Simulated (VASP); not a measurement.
Mo3C2, 5 atoms in the cell. The typed cell holds 5 atoms: a = 3.044 Å, b = 3.044 Å, c = 7.358 Å, α = 90.00°, β = 90.00°, γ = 120.00°. The cell comes from a database or a generator and needn't be the stable form of this composition. The cell isn't the ideal one: atoms moved at random, drawn with an rms of 0.05 Å.

* Program: VASP 6.6.1
* Task: single point
* Functional: PBE
* Potentials or basis: VASP PAW PBE potentials, release 64 (Mo_sv, C)
* Cutoff: 520 eV
* k mesh: 10 × 10 × 4
* Occupations: fermi-dirac, width 0.05 eV
* Spin: no spin polarisation
* Further INCAR settings: ALGO = Normal; EDIFF = 1e-07; NBANDS = 33

Potentials or basis: VASP PAW PBE potentials, release 64 (Mo_sv, C).

Command:

```sh
$ cat potpaw_PBE.64/Mo_sv/POTCAR potpaw_PBE.64/C/POTCAR > POTCAR
$ mpirun -np 1 vasp_std > vasp.out
```

Hardware: 1 thread of Intel(R) Xeon(R) Platinum 8488C (Sapphire Rapids), on a shared host.

Estimate the wall time of this run.

Wall time 4.8 min on 1 thread of Intel(R) Xeon(R) Platinum 8488C (Sapphire Rapids), with other jobs on the host, peak memory 0.39 GiB. Counts: scf iterations 17, k points 204.
